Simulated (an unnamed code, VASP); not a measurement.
## Cross-check of CuF2 (CuF2 monolayer) between VASP and the unnamed code

Wanted: the spread between two codes on one cell, functional and k mesh. The cell is taken from a series of runs on this material, whose earlier steps may have relaxed, scaled, displaced or heated it; both programs get it as it stands.

Main program and level: unnamed code; plane waves, with VASP 6.6.1 beside it; LDA, DFT+U.

## Step 1: Set-up

The cell holds 9 atoms: 3 Cu and 6 F. Its edges and angles: a = 5.279 Å, b = 11.198 Å, c = 15.000 Å, α = 90.0°, β = 90.0°, γ = 45.0°. It derives from CuF2. One layer cut from the bulk crystal, unrelaxed. Vacuum lies along c.

## Step 2: unnamed code: single point, LDA, DFT+U, pair 1

The unnamed code runs on its default PAW (the set named soft_2) files.

A single point takes one fixed geometry, so differences don't come from the geometry; what else differs is listed under the comparison.

input.yaml reads:

```yaml
crystal:
  lattice:
    - [3.732798, 3.732798, 0.0]
    - [0.0, 11.198394, 0.0]
    - [0.0, 0.0, 15.0]
  atoms:
    - { symbol: Cu, position: [0.0, 0.0, 0.5], spin: 1.0 }
    - { symbol: Cu, position: [0.0, 0.333333333, 0.5], spin: 1.0 }
    - { symbol: Cu, position: [0.0, 0.666666667, 0.5], spin: -1.0 }
    - { symbol: F, position: [0.5, 0.833333333, 0.5] }
    - { symbol: F, position: [0.5, 0.166666667, 0.5] }
    - { symbol: F, position: [0.5, 0.5, 0.5] }
    - { symbol: F, position: [0.0, 0.166666667, 0.5] }
    - { symbol: F, position: [0.0, 0.5, 0.5] }
    - { symbol: F, position: [0.0, 0.833333333, 0.5] }
magnetization:
  spin_polarized: true
kpoints:
  mp_grid: { grid: [9, 6, 1] }
hamiltonian:
  xc: lda
  hubbard:
    sites:
      - { species: Cu, l: d, u_eff: 7.5 }
      - { site: 0, l: d, u_eff: 7.5, starting_ns: [{ spin: up, occupation_matrix: cu1_major }, { spin: down, occupation_matrix: cu1_minor }] }
      - { site: 1, l: d, u_eff: 7.5, starting_ns: [{ spin: up, occupation_matrix: cu1_major }, { spin: down, occupation_matrix: cu1_minor }] }
      - { site: 2, l: d, u_eff: 7.5, starting_ns: [{ spin: up, occupation_matrix: cu1_minor }, { spin: down, occupation_matrix: cu1_major }] }
    projectors: ortho-atomic
    occupation_matrices:
      cu1_major:
        matrix:
          - [0.986, 0.0, 0.0, 0.0, 0.0]
          - [0.0, 0.996, 0.0, 0.0, 0.0]
          - [0.0, 0.0, 0.996, 0.0, 0.0]
          - [0.0, 0.0, 0.0, 0.992, 0.0]
          - [0.0, 0.0, 0.0, 0.0, 0.995]
      cu1_minor:
        matrix:
          - [0.985, 0.0, 0.0, 0.0, 0.0]
          - [0.0, 0.997, 0.0, 0.0, 0.0]
          - [0.0, 0.0, 0.997, 0.0, 0.0]
          - [0.0, 0.0, 0.0, 0.228, 0.0]
          - [0.0, 0.0, 0.0, 0.0, 0.996]
scf:
  occupations: { method: fermi_dirac, width: 0.05 }
output:
  eigenvalues: true
```

On the command line:

```console
> dft run input.yaml --threads 4 --pin off --max-ram 8192MiB --backend cpu --events-out ev --progress --plain --runs-dir out
```

Numbers of over 12 decimals in the logs are rounded to 6 here.

Log:

```text
Engine: dft, aarch64-unknown-linux-gnu
Pseudopotentials: kind: paw
Pseudopotential: Cu, paw, valence charge 19, recommended cutoff 420 eV (normal), Cu.paw
Pseudopotential: F, paw, valence charge 7, recommended cutoff 420 eV (normal), F.paw
Functional definition: SPW92
  exchange = slater_x
  correlation = pw_c
Crystal: 9 atoms, lattice volume = 627.020 Å³
Basis set: ecut = 420 eV, 12229 PW (Γ)
Bands: 62, of which v1, the nominal top of the filled ones, is band 50 counted from 1 (49 counted from 0)
Symmetry: 8 space group operations
Space group: Cmmm (ITA 65), of the structure as read, at distance tolerance 8.6e-5 Å
Magnetic group: BNS 65.481 (UNI 579), of the structure as read, at distance tolerance 8.6e-5 Å
k-points: 20 of 54
Non-local potential: Cu, projectors of the file, l = 0: 3, l = 1: 2, l = 2: 3, l = 3: 1
Non-local potential: F, projectors of the file, l = 0: 2, l = 1: 2, l = 2: 1
PAW form: soft (Blöchl's): semilocal exchange-correlation on the pseudo side does not see the compensation charge
PAW frozen core: Cu, regenerated for the run's functional, and the local potential with it (the file was generated under x = pbe(κ = 0.804, μ = 0.219515), c = pbe(β = 0.066725))
PAW frozen core: F, regenerated for the run's functional, and the local potential with it (the file was generated under x = pbe(κ = 0.804, μ = 0.219515), c = pbe(β = 0.066725))
PAW one-centre angular grid: Cu, 590 points (default); XC on 64 Gauss nodes
PAW one-centre angular grid: F, 110 points (default); XC on 64 Gauss nodes
Initial density: superposition of atomic densities (neutral atoms: chi_scale 0, normalization atom)
Starting moments: Σ|m| = 3 μB on 3 of 9 sites
Initial wavefunctions: pseudopotential atomic-orbital guess
Functional: x = slater, c = lda
SCF iter   1: F=—  HF=-24431.234344 eV  |F-HF|=—  |Δ(HF+E_count)|=         —  Δρ=4.46e-2 (↑4.21e-2 ↓4.46e-2)  dr2=3.57e1  dr2_m=7.67e-1  M=1.000 μB ∫|m|=3.088 μB  β_m=1.00  ethr=3.10e-3  ⟨swp⟩=6.3  Hψ=9763  notcnv=0  defer=4
preconditioner: auto → Resta (q_TF=auto, 2.006 Å⁻¹)  ε∞=1.8  [insulator: Δε(μ)=3.591 eV  Ē_g=14.502 eV  σ=0.050 eV  W_gap=1.00  n_scr=84 (ndim 8)  ℏωp=12.8 eV  f_vac=0.769  D(μ)=0.00/eV (n_scr^D=0)  ε∞_Penn≈1.8  vacuum switching on, ρ_ref=1.5e-2 e/Å³]
spin=Collinear: Resta preconditioning applied to the charge; magnetization (m = ρ↑ − ρ↓) channel mixes plain (no charge-response kernel on spin).
SCF iter   2: F=—  HF=-24421.763359 eV  |F-HF|=—  |Δ(HF+E_count)|=    9.47e0  Δρ=1.24e-2 (↑1.24e-2 ↓1.17e-2)  dr2=2.69e0  dr2_m=5.25e-2  M=1.000 μB ∫|m|=2.912 μB  β_m=0.30  ethr=3.10e-3  ⟨swp⟩=3.1  Hψ=5634  notcnv=0  defer=229
SCF iter   3: F=—  HF=-24420.789567 eV  |F-HF|=—  |Δ(HF+E_count)|=   9.74e-1  Δρ=8.56e-3 (↑8.56e-3 ↓8.49e-3)  dr2=8.20e-1  dr2_m=5.43e-2  M=1.000 μB ∫|m|=2.860 μB  β_m=0.30  ethr=2.72e-3  ⟨swp⟩=2.8  Hψ=4246  notcnv=0  defer=225
SCF iter   4: F=—  HF=-24420.373338 eV  |F-HF|=—  |Δ(HF+E_count)|=   4.16e-1  Δρ=4.06e-3 (↑3.56e-3 ↓4.06e-3)  dr2=4.06e-2  dr2_m=5.59e-2  M=1.000 μB ∫|m|=2.803 μB  β_m=0.30  ethr=8.29e-4  ⟨swp⟩=2.8  Hψ=3956  notcnv=0  defer=225
SCF iter   5: F=—  HF=-24420.419770 eV  |F-HF|=—  |Δ(HF+E_count)|=   4.64e-2  Δρ=2.80e-3 (↑2.47e-3 ↓2.80e-3)  dr2=9.62e-3  dr2_m=3.54e-2  M=1.000 μB ∫|m|=2.787 μB  β_m=0.30  ethr=4.10e-5  ⟨swp⟩=2.6  Hψ=4741  notcnv=0  defer=192
SCF iter   6: F=—  HF=-24420.447861 eV  |F-HF|=—  |Δ(HF+E_count)|=   2.81e-2  Δρ=1.92e-3 (↑1.79e-3 ↓1.92e-3)  dr2=2.14e-3  dr2_m=1.89e-2  M=1.000 μB ∫|m|=2.786 μB  β_m=0.30  ethr=9.72e-6  ⟨swp⟩=2.0  Hψ=2933  notcnv=0  defer=192
SCF iter   7: F=—  HF=-24420.461455 eV  |F-HF|=—  |Δ(HF+E_count)|=   1.36e-2  Δρ=1.35e-3 (↑1.35e-3 ↓1.34e-3)  dr2=3.27e-5  dr2_m=1.04e-2  M=1.000 μB ∫|m|=2.783 μB  β_m=0.30  ethr=2.16e-6  ⟨swp⟩=2.0  Hψ=3908  notcnv=0  defer=192
SCF iter   8: F=—  HF=-24420.468662 eV  |F-HF|=—  |Δ(HF+E_count)|=   7.21e-3  Δρ=1.04e-3 (↑1.04e-3 ↓1.03e-3)  dr2=7.15e-5  dr2_m=6.13e-3  M=1.000 μB ∫|m|=2.779 μB  β_m=0.30  ethr=3.31e-8  ⟨swp⟩=2.0  Hψ=4310  notcnv=0  defer=192
Mixer restart at iter 8: flushing history
spin-set hold released at iteration 8 (site moments contracting): the magnetisation degrees of freedom join the quasi-Newton model from the next iteration; the mixer history was flushed
SCF iter   9: F=—  HF=-24420.472331 eV  |F-HF|=—  |Δ(HF+E_count)|=   3.67e-3  Δρ=7.90e-4 (↑7.90e-4 ↓7.86e-4)  dr2=5.82e-5  dr2_m=3.56e-3  M=1.000 μB ∫|m|=2.777 μB  β_m=0.65  ethr=3.31e-8  ⟨swp⟩=2.0  Hψ=4265  notcnv=0  defer=192
SCF iter  10: F=—  HF=-24420.476461 eV  |F-HF|=—  |Δ(HF+E_count)|=   4.13e-3  Δρ=1.05e-4 (↑1.05e-4 ↓6.23e-5)  dr2=3.74e-5  dr2_m=2.91e-5  M=1.000 μB ∫|m|=2.769 μB  β_m=0.82  ethr=3.31e-8  ⟨swp⟩=3.0  Hψ=5262  notcnv=0  defer=192
SCF iter  11: F=—  HF=-24420.476544 eV  |F-HF|=—  |Δ(HF+E_count)|=   8.33e-5  Δρ=1.18e-4 (↑1.18e-4 ↓8.03e-5)  dr2=1.46e-4  dr2_m=3.15e-6  M=1.000 μB ∫|m|=2.769 μB  β_m=0.59  ethr=3.31e-8  ⟨swp⟩=2.0  Hψ=4227  notcnv=0  defer=192
SCF iter  12: F=—  HF=-24420.476495 eV  |F-HF|=—  |Δ(HF+E_count)|=   4.84e-5  Δρ=3.81e-5 (↑3.81e-5 ↓1.07e-5)  dr2=9.01e-6  dr2_m=1.43e-6  M=1.000 μB ∫|m|=2.768 μB  β_m=0.55  ethr=3.31e-8  ⟨swp⟩=2.0  Hψ=4220  notcnv=0  defer=192
SCF iter  13: F=—  HF=-24420.476494 eV  |F-HF|=—  |Δ(HF+E_count)|=   1.05e-6  Δρ=6.54e-6 (↑6.54e-6 ↓3.97e-6)  dr2=3.01e-7  dr2_m=5.78e-8  M=1.000 μB ∫|m|=2.768 μB  β_m=0.51  ethr=9.11e-9  ⟨swp⟩=2.0  Hψ=4076  notcnv=0  defer=192
iter 14 did not close the SCF: its close was put off for the exchange–correlation potential of the local minority spin (scf_convergence_deferred on its scf_iter line)
SCF iter  14: F=-24420.476494 eV  HF=-24420.476494 eV  |F-HF|=4.53e-9  |Δ(HF+E_count)|=   3.52e-8  Δρ=1.81e-6 (↑1.42e-6 ↓1.81e-6)  dr2=1.54e-8  dr2_m=8.94e-9  M=1.000 μB ∫|m|=2.768 μB  β_m=0.59  ethr=1.01e-10  ⟨swp⟩=11.4  Hψ=9287  notcnv=0
iter 15 met the thresholds in force, and the SCF goes on: an eigenvalue changes by 3.07 meV, over its tolerance of 1.00 meV (output.eigenvalues, Limitations)
SCF iter  15: F=-24420.476494 eV  HF=-24420.476494 eV  |F-HF|=1.27e-8  |Δ(HF+E_count)|=   1.25e-8  Δρ=1.19e-6 (↑1.19e-6 ↓1.03e-6)  dr2=1.45e-8  dr2_m=1.77e-9  M=1.000 μB ∫|m|=2.768 μB  β_m=0.52  ethr=1.56e-11  ⟨swp⟩=1.0  Hψ=6888  notcnv=0
SCF iter  16: F=-24420.476494 eV  HF=-24420.476494 eV  |F-HF|=1.09e-11  |Δ(HF+E_count)|=   1.45e-9  Δρ=1.73e-7 (↑1.73e-7 ↓1.57e-7)  dr2=1.26e-10  dr2_m=9.47e-11  M=1.000 μB ∫|m|=2.768 μB  ethr=1.47e-11  ⟨swp⟩=1.0  Hψ=6347  notcnv=0
SCF 1 converged in 16 iterations: F = -24420.476494 eV  dr2 = 1.26e-10
  greatest PAW one-centre occupation: 1.000 electrons in one spin orbital (limit 2), on the Cu atom at site 2 (counted from 0), in its partial waves of l = 0
SCF converged after 16 iterations
an eigenvalue changed by more than its tolerance at an iteration that met the thresholds in force, so the SCF went on 1 time: the last check found none over its tolerance
Magnetization: 1.0000 μB (50.0000 up, 49.0000 down)
Absolute magnetization: 2.7186 μB (∫|ρ↑−ρ↓|, with the PAW one-centre terms)
Spin contamination: 0.8818 ħ² per cell (⟨S²⟩ above its minimum at these occupations)
Per-site moments (μB) at R_I (Å): [(0.758517, 0.769890), (0.758517, 0.769890), (-0.721141, 0.769890), (0.00280248, 0.769890), (0.077038, 0.769890), (0.00280248, 0.769890), (0.077038, 0.769890), (0.00280248, 0.769890), (0.00280248, 0.769890)]
Free energy (F): -24420.476494 eV
Harris-Foulkes:  -24420.476494 eV  (|F-HF|=1.09e-11)
Internal energy: -24420.476494 eV  (E = F + TS)
E sigma→0 (E₀):  -24420.476494 eV
Fermi energy:    -4.872077 eV
--- Per-component energies (eV) ---
  E_band       = -2935.320926
  E_kinetic    = 2108.237364
  E_local      = -62639.199112  (includes V_loc(G=0)·N_el)
  E_nonlocal   = 1628.652387
  E_hartree    = 29363.307321
  E_xc         = -723.151233
  E_vxc        = -936.614969  (∫ρ·V_xc dr)
  E_hubbard    = 2.900127  (on-site DFT+U / exact-exchange correction)
  E_vhub       = -97.694818  (the Hubbard potential's part of the band-sum identity)
  E_paw        = -5888.440465  (= ΣΔE_a)
  E_vpaw       = -1725.328945  (= ΣTr[D̂ρ^β])
  E_aug_tail   = 0.012204  (compensation charges beyond the density's cutoff)
  E_ewald      = 11725.176422
  E_core_change = 2.028491  (= ΣΔE_core)
  E_smearing   = -0.000000  (= −TS)
  E_closure    = -0.000000  (closes the sum)
  Σ components = -24420.476494   (vs F -24420.476494, Δ=0.00e0)
--- Specified on-site occupations, and those of the state reported ---
  electrons in the specified blocks: 27.5040 specified, 27.5987 found
  site 2 (l=d) ↑: largest change of an orbital's occupation 0.0558; electrons 4.2030 specified, 4.2593 found; spectral distance 0.0558
  site 0 (l=d) ↓: largest change of an orbital's occupation 0.0260; electrons 4.2030 specified, 4.2293 found; spectral distance 0.0260
  site 1 (l=d) ↓: largest change of an orbital's occupation 0.0260; electrons 4.2030 specified, 4.2293 found; spectral distance 0.0260
  site 2 (l=d) ↓: largest change of an orbital's occupation 0.0082; electrons 4.9650 specified, 4.9580 found; spectral distance 0.0064
  site 0 (l=d) ↑: largest change of an orbital's occupation 0.0045; electrons 4.9650 specified, 4.9614 found; spectral distance 0.0046
  site 1 (l=d) ↑: largest change of an orbital's occupation 0.0045; electrons 4.9650 specified, 4.9614 found; spectral distance 0.0046
--- Band table (eV; the first three rows and the last of 40) ---
  k-point 0 ↑: bands = [... 46 lower, -6.7975, -6.5503, -6.4548, -5.8952, -2.9687, -0.8278, 1.2791, 2.0246, ... 8 higher]
  k-point 1 ↑: bands = [... 46 lower, -6.7711, -6.7168, -6.3117, -5.9607, -2.9365, -0.7141, 1.3259, 1.3726, ... 8 higher]
  k-point 2 ↑: bands = [... 46 lower, -6.7444, -6.7215, -6.1946, -6.1105, -2.8738, -0.3936, 0.6872, 1.4635, ... 8 higher]
  k-point 19 ↓: bands = [... 46 lower, -6.5724, -6.5534, -6.5508, -3.3403, -3.3272, 0.7172, 1.9447, 1.9510, ... 8 higher]
Occupation matrices written to <dir>
```

Elapsed: 41 s, on 4 threads of Arm Neoverse V2, shared host; peak memory 2 GiB.

The column dr2 measures how far the density is from self-consistency, as an energy; F and HF (Harris–Foulkes) agree once it is small.

[end of part 1 of 3]

[Lines on the potential files, build, host, timing and source positions are cut from VASP's logs without a mark.]

[Logs are printed without paths, hosts, clocks, repeated set-up lines and the standing remarks that a program may print on its own settings, such as how far it seeks lower states.]

[Hosts, paths, dates, database ids (printed as entryN), source tags and the programs' standing remarks are cut or masked in the printed files.]

[VASP runs that did not converge can be left out without a line of their own.]
